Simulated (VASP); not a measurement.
# BaMnO3 (Pm-3m) in VASP: a series of runs, part 3 of 3

VASP 6.6.1. Earlier steps stand in the parts before.

## (5) Single point, PBEsol, collinear spin, ferromagnetic start

This run uses another cell than the first one, of 11.09 Å³/atom.

The input, INCAR:

```
ALGO     = Normal         # electronic algorithm
EDIFF    = 1E-6           # SCF threshold, eV
ENCUT    = 520            # plane-wave cutoff, eV
GGA      = PS             # functional
ISIF     = 2              # what is computed and relaxed
ISMEAR   = 0              # smearing method
ISPIN    = 2              # spin polarisation
LASPH    = True           # aspherical terms in the spheres
LCHARG   = False          # write CHGCAR
LMAXMIX  = 4              # l up to which the mixer works
LORBIT   = 11             # projections on sites
LREAL    = False          # projectors in reciprocal space
LWAVE    = False          # write WAVECAR
MAGMOM   = 0 2.8 0 0 0    # initial moments
NBANDS   = 32             # bands
NELM     = 150            # most SCF steps
PREC     = Accurate       # precision mode
SIGMA    = 0.15           # smearing width, eV
```

The input, KPOINTS:

```
k-points
0
Gamma
  5 5 5
```

The input, POSCAR:

```
BaMnO3
1.0
    3.8135551485      0.0000000000      0.0000000000
    0.0000000000      3.8135551485      0.0000000000
    0.0000000000      0.0000000000      3.8135551485
Ba Mn O
1 1 3
Direct
    0.5000000000      0.5000000000      0.5000000000
    0.0000000000      0.0000000000      0.0000000000
    0.5000000000      0.0000000000      0.0000000000
    0.0000000000      0.5000000000      0.0000000000
    0.0000000000      0.0000000000      0.5000000000
```

Potentials or basis: VASP PAW PBE potentials, release 64 (Ba_sv, Mn_pv, O).

The run is started by

```
cat potpaw_PBE.64/Ba_sv/POTCAR potpaw_PBE.64/Mn_pv/POTCAR potpaw_PBE.64/O/POTCAR > POTCAR
mpirun -np 1 vasp_std > vasp.out
```

OUTCAR:

```text
EDIFF = 1E-6
   ENCUT = 520
   GGA = PS
   ISIF = 2
   ISMEAR = 0
   ISPIN = 2
   LASPH = True
   LORBIT = 11
   LREAL = False
   NELM = 150
   PREC = Accurate

 ion  position               nearest neighbor table
   1  0.500  0.500  0.500-   3 2.70   4 2.70   5 2.70   3 2.70   4 2.70   3 2.70   5 2.70   3 2.70
                             4 2.70   5 2.70   4 2.70   5 2.70   2 3.30   2 3.30   2 3.30   2 3.30
   2  0.000  0.000  0.000-   3 1.91   4 1.91   5 1.91   5 1.91   4 1.91   3 1.91   1 3.30   1 3.30
                             1 3.30   1 3.30   1 3.30   1 3.30   1 3.30   1 3.30
   3  0.500  0.000  0.000-   2 1.91   2 1.91   1 2.70   1 2.70   1 2.70   1 2.70
   4  0.000  0.500  0.000-   2 1.91   2 1.91   1 2.70   1 2.70   1 2.70   1 2.70
   5  0.000  0.000  0.500-   2 1.91   2 1.91   1 2.70   1 2.70   1 2.70   1 2.70

  LATTYP: Found a simple cubic cell.
 ALAT       =     3.8135551485

  Lattice vectors:

 A1 = (   3.8135551485,   0.0000000000,   0.0000000000)
 A2 = (   0.0000000000,   3.8135551485,   0.0000000000)
 A3 = (   0.0000000000,   0.0000000000,   3.8135551485)

Analysis of symmetry for initial positions (statically):
=====================================================================
 Subroutine PRICEL returns:
 Original cell was already a primitive cell.

 Routine SETGRP: Setting up the symmetry group for a
 simple cubic supercell.

 Subroutine GETGRP returns: Found 48 space group operations
 (whereof 48 operations were pure point group operations)
 out of a pool of 48 trial point group operations.

The static configuration has the point symmetry O_h .

Analysis of symmetry for dynamics (positions and initial velocities):
=====================================================================
 Subroutine PRICEL returns:
 Original cell was already a primitive cell.

 Routine SETGRP: Setting up the symmetry group for a
 simple cubic supercell.

 Subroutine GETGRP returns: Found 48 space group operations
 (whereof 48 operations were pure point group operations)
 out of a pool of 48 trial point group operations.

The dynamic configuration has the point symmetry O_h .

Analysis of structural, dynamic, and magnetic symmetry:
=====================================================================
 Subroutine PRICEL returns:
 Original cell was already a primitive cell.

 Routine SETGRP: Setting up the symmetry group for a
 simple cubic supercell.

 Subroutine GETGRP returns: Found 48 space group operations
 (whereof 48 operations were pure point group operations)
 out of a pool of 48 trial point group operations.

The overall configuration has the point symmetry O_h .

 Subroutine INISYM returns: Found 48 space group operations
 (whereof 48 operations are pure point group operations),
 and found     1 'primitive' translations

----------------------------------------------------------------------------------------

                                     Primitive cell

  volume of cell :      55.4613

  direct lattice vectors                    reciprocal lattice vectors
     3.813555148  0.000000000  0.000000000     0.262222509  0.000000000  0.000000000
     0.000000000  3.813555148  0.000000000     0.000000000  0.262222509  0.000000000
     0.000000000  0.000000000  3.813555148     0.000000000  0.000000000  0.262222509

  length of vectors
[... 75 lines left out ...]
   EDIFFG = 0.1E-04   stopping-criterion for IOM
   NSW    =      0    number of steps for IOM
   IBRION =     -1    ionic relax: 0-MD 1-quasi-New 2-CG
   NFREE  =      0    steps in history (QN), initial steepest desc. (CG)
   ISIF   =      2    stress and relaxation
   ISYM   =      2    0-nonsym 1-usesym 2-fastsym
   POTIM  = 0.5000    time-step for ionic-motion
   TEBEG  =    0.0;   TEEND  =   0.0 temperature during run
   PSTRESS=    0.0 pullay stress
   NELECT =      41.0000    total number of electrons
   NUPDOWN=      -1.0000    fix difference up-down
   EMIN   =  10.00;   EMAX   =-10.00  energy-range for DOS
   EFERMI =   0.00;   METHOD = LEGACY
   ISMEAR =     0;   SIGMA  =   0.15  broadening in eV -4-tet -1-fermi 0-gaus
   EFERMI_NEDOS =   21; number of points for ismear=-14 and -15
   IALGO  =     38    algorithm
   IMIX   =      4    mixing-type and parameters
     AMIX     =   0.40;   BMIX     =  1.00
     AMIX_MAG =   1.60;   BMIX_MAG =  1.00
  volume/ion in A,a.u.               =      11.09        74.85
  Fermi-wavevector in a.u.,A,eV,Ry     =   1.480265  2.797295 29.812868  2.191184
  Thomas-Fermi vector in A             =   2.594320
   LORBIT       =     11    0 simple, 1 ext, 2 COOP (PROOUT), +10 PAW based schemes
   GGA     = PS    functional components
   LHFCALC =     F    Hartree Fock is set to
   AEXX    =    0.0000 exact exchange contribution
   IVDW    =     0    specifies the selected vdW correction
   LEPSILON=     F    determine dielectric tensor
   LRPA    =     F    only Hartree local field effects (RPA)
 spin polarized calculation
 Gauss-broadening in eV      SIGMA  =   0.15
  energy-cutoff  :      520.00
  volume of cell :       55.46
 maximum number of plane-waves:      1504
   NGX = 15   NGY = 15   NGZ = 15

 number of electron      40.9999984 magnetization       2.9692768

 Free energy of the ion-electron system (eV)
  ---------------------------------------------------
  ext. energy  EPLUGINS =         0.00000000
  ---------------------------------------------------
  free energy    TOTEN  =       -38.26079586 eV

  energy without entropy =      -38.24458814  energy(sigma->0) =      -38.25269200

 E-fermi :   4.8742     XC(G=0): -12.2916

 val. band max:        4.6573668869   @ k =   0.4000   0.4000   0.2000
 cond. band min:       4.9119693574   @ k =   0.2000   0.2000   0.0000
 fundamental gap:      0.2546024705
 Fermi energy:         4.8742378050

 spin component 1

 k-point     1 :       0.0000    0.0000    0.0000
  band No.  band energies     occupation
      1     -45.3020      1.00000
      2     -45.3020      1.00000
      3     -45.3020      1.00000
      4     -20.1797      1.00000
      5     -13.3558      1.00000
      6     -12.3914      1.00000
[... 339 lines left out ...]
     31      19.9637      0.00000
     32      20.6316      0.00000
 Fermi energy:         4.8742378050

 spin component 2

 k-point     1 :       0.0000    0.0000    0.0000
  band No.  band energies     occupation
      1     -42.4570      1.00000
      2     -42.4570      1.00000
      3     -42.4570      1.00000
      4     -20.1601      1.00000
      5     -13.1811      1.00000
      6     -12.1928      1.00000
[... 339 lines left out ...]
     31      20.2505      0.00000
     32      21.1636      0.00000

------------------------ aborting loop because EDIFF is reached ----------------------------------------

  FORCE on cell =-STRESS in cart. coord.  units (eV):
  Direction    XX          YY          ZZ          XY          YZ          ZX
  --------------------------------------------------------------------------------------
  -------------------------------------------------------------------------------------
  Total        4.5541754      4.5541754      4.5541754      0.0000000      0.0000000     -0.0000000
  in kB      131.5619324    131.5619324    131.5619324      0.0000000      0.0000000     -0.0000000
  external PRESSURE =     131.5619324 kB  Pullay stress =       0.0000000 kB

 VOLUME and BASIS-vectors are now :
 -----------------------------------------------------------------------------
  energy-cutoff  :      520.00
  volume of cell :       55.46
      direct lattice vectors                 reciprocal lattice vectors
     3.813555148  0.000000000  0.000000000     0.262222509  0.000000000  0.000000000
     0.000000000  3.813555148  0.000000000     0.000000000  0.262222509  0.000000000
     0.000000000  0.000000000  3.813555148     0.000000000  0.000000000  0.262222509

 POSITION                                       TOTAL-FORCE (eV/Angst)
 -----------------------------------------------------------------------------------
      1.90678      1.90678      1.90678         0.000000      0.000000      0.000000
      0.00000      0.00000      0.00000         0.000000      0.000000      0.000000
      1.90678      0.00000      0.00000         0.000000      0.000000      0.000000
      0.00000      1.90678      0.00000         0.000000      0.000000      0.000000
      0.00000      0.00000      1.90678         0.000000      0.000000      0.000000
 -----------------------------------------------------------------------------------
    total drift:                               -0.000000      0.000000     -0.000000

  FREE ENERGIE OF THE ION-ELECTRON SYSTEM (eV)
  ---------------------------------------------------
  free  energy   TOTEN  =       -38.2607958622 eV

  energy  without entropy=      -38.2445881355  energy(sigma->0) =      -38.25269200

 total charge

# of ion       s       p       d       tot
------------------------------------------
    1        2.015   5.653   0.445   8.113
    2        0.336   6.444   4.944  11.724
    3        1.560   3.457   0.000   5.017
    4        1.560   3.457   0.000   5.017
    5        1.560   3.457   0.000   5.017
--------------------------------------------------
tot          7.031  22.467   5.389  34.887

 magnetization (x)

# of ion       s       p       d       tot
------------------------------------------
    1        0.002  -0.000   0.014   0.015
    2        0.005   0.011   2.555   2.570
    3        0.002   0.078   0.000   0.081
    4        0.002   0.078   0.000   0.081
    5        0.002   0.078   0.000   0.081
--------------------------------------------------
tot          0.013   0.246   2.568   2.827
```

Run time: 41 s. Hardware: 1 thread of Intel Xeon 8259CL, shared host; peak memory 0.19 GiB.

Results:

```
Free energy                                           : -38.2608 eV
Pressure                                              : 13.2 GPa
Band gap on the k mesh                                : zero (filled and empty bands overlap)
Net moment                                            : 2.97 μB per cell
Site moments                                          : Ba +0.01; Mn +2.57; O +0.08 μB
Valence electrons inside the program's atomic spheres : Ba 8.11; Mn 11.72; O 5.02
```

Levels at points of the mesh, in eV from the Fermi level:
Spin up:
| k point | band 20 | band 21 | band 22 | band 23 | band 24 | band 25 |
| --- | --- | --- | --- | --- | --- | --- |
| (0.00, 0.00, 0.00) | -0.80 | -0.80 | -0.80 | -0.68 | -0.68 | 4.59 |
Spin down:
| k point | band 15 | band 16 | band 17 | band 18 | band 19 | band 20 | band 21 | band 22 | band 23 | band 24 |
| --- | --- | --- | --- | --- | --- | --- | --- | --- | --- | --- |
| (0.00, 0.00, 0.00) | -1.84 | -1.84 | -0.62 | -0.62 | -0.62 | 0.07 | 0.07 | 0.07 | 1.28 | 1.28 |

Caveat: the cell stands under pressure; the PAW data sets were made with another functional, which shifts forces and pressure a little; spin-orbit coupling is left out, which moves the levels of the heavy elements; a cell with one magnetic atom can't hold antiferromagnetic order, which such compounds often take; semilocal functionals often make such compounds metallic where correlation or magnetic order opens a gap, which also shifts bond lengths. With open d or f shells a metallic result of PBEsol can be an artefact of self-interaction; +U or a hybrid may open a gap.

## (6) Summary

| cell | gap on the mesh (eV) | pressure (GPa) | moment (μB) |
| --- | --- | --- | --- |
| a = 3.674 Å, 5 atoms | none | 45.0 | 2.76 |
| a = 3.712 Å, 5 atoms | none | 34.4 | 2.77 |
| a = 3.756 Å, 5 atoms | none | 23.8 | 2.81 |
| a = 3.814 Å, 5 atoms | none | 13.2 | 2.97 |

Alike in all rows: task single point; level PBEsol; potentials or basis VASP PAW PBE potentials, release 64 (Ba_sv, Mn_pv, O); spin collinear, ferromagnetic start; k mesh 5 × 5 × 5; cutoff (eV) 520; smearing gaussian 0.15 eV.

Caveats: the cell stands under pressure; the PAW data sets were made with another functional, which shifts forces and pressure a little; spin-orbit coupling is left out, which moves the levels of the heavy elements; a cell with one magnetic atom can't hold antiferromagnetic order, which such compounds often take; semilocal functionals often make such compounds metallic where correlation or magnetic order opens a gap, which also shifts bond lengths.

Total energies depend on the potentials used, so only differences within one code and one set of settings carry meaning.
